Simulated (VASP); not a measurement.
# SnBi3 (Fm-3m) in VASP: further runs, part 2 of 2

VASP 6.6.1.

### 3 Single point, PBEsol (28.32 Å³/atom)

This run uses another cell than the first one, of 28.32 Å³/atom.

INCAR reads:

```
SYSTEM = SnBi3
ALGO = Fast
EDIFF = 1E-6
ENCUT = 520
GGA = PS
ISIF = 2
ISMEAR = 0
LASPH = .True.
LCHARG = .False.
LREAL = .False.
LWAVE = .False.
NBANDS = 38
NELM = 80
PREC = Accurate
SIGMA = 0.1
```

KPOINTS reads:

```
k-points
0
Gamma
  10 10 10
  0 0 0
```

POSCAR reads:

```
SnBi3
1.0
    0.0000000000      3.8402586543      3.8402586543
    3.8402586543      0.0000000000      3.8402586543
    3.8402586543      3.8402586543      0.0000000000
Sn Bi
1 3
Direct
    0.0000000000      0.0000000000      0.0000000000
    0.2500000000      0.2500000000      0.2500000000
    0.7500000000      0.7500000000      0.7500000000
    0.5000000000      0.5000000000      0.5000000000
```

Potentials or basis: VASP PAW PBE potentials, release 64 (Sn_d, Bi_d).

On the command line:

```console
$ cat potpaw_PBE.64/Sn_d/POTCAR potpaw_PBE.64/Bi_d/POTCAR > POTCAR
$ mpirun -np 1 vasp_std > vasp.out
```

It took 4 min on 1 thread of Oxide Virtual Turin-like, shared host; peak memory 0.3 GiB.

The run converged. Its results:

```yaml
Free_energy: -16.8506 eV
Pressure: 1.8 GPa
Band_gap_on_the_k_mesh: zero (an odd number of electrons rules out a gap without spin polarisation)
```

Levels at points of the mesh, in eV from the Fermi level:
```
           k point  band 27  band 28  band 29  band 30  band 31  band 32  band 33  band 34
(0.00, 0.00, 0.00)    -2.48    -2.25    -2.25    -2.25    -1.36    -1.36    -1.36     3.61
(0.50, 0.00, 0.00)    -2.90    -2.90    -1.00    -0.82     2.03     2.03     2.54     2.54
(0.50, 0.50, 0.00)    -0.27     0.22     1.08     1.08     1.59     1.59     1.97     2.64
```

Caveat: the PAW data sets were made with another functional, which shifts forces and pressure a little; spin-orbit coupling is left out, which moves the levels of the heavy elements.

### 4 Single point, PBEsol (30.07 Å³/atom)

This run uses another cell than the first one, of 30.07 Å³/atom.

INCAR reads:

```
ALGO = Fast ; EDIFF = 1E-7
ENCUT = 520 ; GGA = PS
ISIF = 2 ; ISMEAR = 0
LASPH = T ; LCHARG = T
LELF = T ; LREAL = F
LVHAR = T ; LWAVE = F
NBANDS = 38 ; NELM = 80
PREC = Accurate ; SIGMA = 0.1
```

KPOINTS reads:

```
k-points
0
Gamma
  10 10 10
```

POSCAR reads:

```
SnBi3
1.0
    0.0000000000      3.9178605450      3.9178605450
    3.9178605450      0.0000000000      3.9178605450
    3.9178605450      3.9178605450      0.0000000000
Sn Bi
1 3
Direct
    0.0000000000      0.0000000000      0.0000000000
    0.2500000000      0.2500000000      0.2500000000
    0.7500000000      0.7500000000      0.7500000000
    0.5000000000      0.5000000000      0.5000000000
```

Potentials or basis: VASP PAW PBE potentials, release 64 (Sn_d, Bi_d).

On the command line:

```console
$ cat potpaw_PBE.64/Sn_d/POTCAR potpaw_PBE.64/Bi_d/POTCAR > POTCAR
$ mpirun -np 1 vasp_std > vasp.out
```

OUTCAR:

```text
EDIFF = 1E-7
   ENCUT = 520
   GGA = PS
   ISIF = 2
   ISMEAR = 0
   LASPH = T
   LREAL = F
   NELM = 80
   PREC = Accurate

 ion  position               nearest neighbor table
   1  0.000  0.000  0.000-   3 3.39   3 3.39   3 3.39   2 3.39   3 3.39   2 3.39   2 3.39   2 3.39

   2  0.250  0.250  0.250-   1 3.39   1 3.39   1 3.39   1 3.39   4 3.39   4 3.39   4 3.39   4 3.39
                             3 3.92   3 3.92   3 3.92   3 3.92   3 3.92   3 3.92
[... 1189 lines left out ...]
  Direction    XX          YY          ZZ          XY          YZ          ZX
  --------------------------------------------------------------------------------------
  -------------------------------------------------------------------------------------
  Total       -1.2192943     -1.2192943     -1.2192943      0.0000000     -0.0000000      0.0000000
  in kB      -16.2421008    -16.2421008    -16.2421008      0.0000000     -0.0000000      0.0000000
  external PRESSURE =     -16.2421008 kB  Pullay stress =       0.0000000 kB

 VOLUME and BASIS-vectors are now :
 -----------------------------------------------------------------------------
  energy-cutoff  :      520.00
  volume of cell :      120.28
      direct lattice vectors                 reciprocal lattice vectors
     0.000000000  3.917860545  3.917860545    -0.127620673  0.127620673  0.127620673
     3.917860545  0.000000000  3.917860545     0.127620673 -0.127620673  0.127620673
     3.917860545  3.917860545  0.000000000     0.127620673  0.127620673 -0.127620673

 POSITION                                       TOTAL-FORCE (eV/Angst)
 -----------------------------------------------------------------------------------
      0.00000      0.00000      0.00000        -0.000000      0.000000     -0.000000
      1.95893      1.95893      1.95893         0.000000     -0.000000      0.000000
      5.87679      5.87679      5.87679        -0.000000      0.000000      0.000000
      3.91786      3.91786      3.91786        -0.000000      0.000000     -0.000000
 -----------------------------------------------------------------------------------
    total drift:                               -0.000000     -0.000000      0.000000

  FREE ENERGIE OF THE ION-ELECTRON SYSTEM (eV)
  ---------------------------------------------------
  free  energy   TOTEN  =       -16.8537390730 eV

  energy  without entropy=      -16.8369864975  energy(sigma->0) =      -16.84536279
```

stdout:

```text
POSCAR found type information on POSCAR SnBi
 POSCAR found :  2 types and       4 ions
 scaLAPACK will be used
 -----------------------------------------------------------------------------
|                                                                             |
|                                                                             |
|     You enforced a specific xc type in the INCAR file but a different       |
|     I HOPE YOU KNOW WHAT YOU ARE DOING!                                     |
|                                                                             |
 -----------------------------------------------------------------------------

 LDA part: xc-table for (Slater+PW92), standard interpolation
 POSCAR, INCAR and KPOINTS ok, starting setup
 FFT: planning ... GRIDC
 FFT: planning ... GRID_SOFT
 FFT: planning ... GRID
 WAVECAR not read
 entering main loop
 num prob RMM:  15    -0.168537390576E+02    0.19807E-06   -0.34164E-07  3090   0.475E-03    0.152E-04
 num prob WARNING in EDDRMM: call to ZHEGV failed, returncode =   6  3     37
```

Wall time 6.6 min (1 thread of Oxide Virtual Turin-like, shared host); peak memory 0.33 GiB.

What came out:

- Free energy: -16.8537 eV
- Pressure: -1.6 GPa
- Band gap on the k mesh: zero (an odd number of electrons rules out a gap without spin polarisation)

Caveat: the PAW data sets were made with another functional, which shifts forces and pressure a little; spin-orbit coupling is left out, which moves the levels of the heavy elements.

### 5 Single point, PBEsol (30.94 Å³/atom)

This run uses another cell than the first one, of 30.94 Å³/atom.

INCAR reads:

```
PREC = Accurate
ENCUT = 520
EDIFF = 1E-6
ISMEAR = 0
SIGMA = 0.1
LREAL = False
LASPH = True
NELM = 80
ALGO = Fast
ISIF = 2
LWAVE = False
LCHARG = False
GGA = PS
NBANDS = 38
```

KPOINTS reads:

```
regular mesh
0
Gamma
  10 10 10
```

POSCAR reads:

```
SnBi3
1.0
    0.0000000000      3.9555345921      3.9555345921
    3.9555345921      0.0000000000      3.9555345921
    3.9555345921      3.9555345921      0.0000000000
Sn Bi
1 3
Direct
    0.0000000000      0.0000000000      0.0000000000
    0.2500000000      0.2500000000      0.2500000000
    0.7500000000      0.7500000000      0.7500000000
    0.5000000000      0.5000000000      0.5000000000
```

On the command line:

```console
$ cat potpaw_PBE.64/Sn_d/POTCAR potpaw_PBE.64/Bi_d/POTCAR > POTCAR
$ mpirun -np 1 vasp_std > vasp.out
```

Run time: 4.5 min. Hardware: 1 thread of Oxide Virtual Turin-like, shared host; peak memory 0.34 GiB.

It converged, with:

```yaml
Free_energy: -16.8052 eV
Pressure: -2.9 GPa
Band_gap_on_the_k_mesh: zero (an odd number of electrons rules out a gap without spin polarisation)
```

Levels at points of the mesh, in eV from the Fermi level:
```csv
k point,band 26,band 27,band 28,band 29,band 30,band 31,band 32,band 33,band 34,band 35
"(0.00, 0.00, 0.00)",-2.17,-2.17,-1.96,-1.96,-1.96,-1.15,-1.15,-1.15,3.71,3.71
"(0.50, 0.00, 0.00)",-3.02,-2.55,-2.55,-1.03,-0.89,1.96,1.96,2.47,2.47,3.26
"(0.50, 0.50, 0.00)",-4.71,-0.41,0.00,1.02,1.02,1.51,1.51,1.80,2.46,4.01
```

Caveat: the PAW data sets were made with another functional, which shifts forces and pressure a little; spin-orbit coupling is left out, which moves the levels of the heavy elements.

### 6 Overview

| cell | further INCAR settings | gap on the mesh (eV) | pressure (GPa) |
| --- | --- | --- | --- |
| a = 5.374 Å, angles 60.0°, 4 atoms | ALGO = Fast; EDIFF = 1e-07; NBANDS = 38 | none | 4.0 |
| a = 5.431 Å, angles 60.0°, 4 atoms | ALGO = Fast; EDIFF = 1e-06; NBANDS = 38 | none | 1.8 |
| a = 5.541 Å, angles 60.0°, 4 atoms | ALGO = Fast; EDIFF = 1e-07; NBANDS = 38 | none | -1.6 |
| a = 5.594 Å, angles 60.0°, 4 atoms | ALGO = Fast; EDIFF = 1e-06; NBANDS = 38 | none | -2.9 |

Alike in all rows: task single point; level PBEsol; potentials or basis VASP PAW PBE potentials, release 64 (Sn_d, Bi_d); no spin polarisation; k mesh 10 × 10 × 10; cutoff (eV) 520; smearing gaussian 0.1 eV.

Caveats: the PAW data sets were made with another functional, which shifts forces and pressure a little; spin-orbit coupling is left out, which moves the levels of the heavy elements; the cell stands under pressure (at least some runs).

Absolute energies hang on the potentials; compare differences alone.
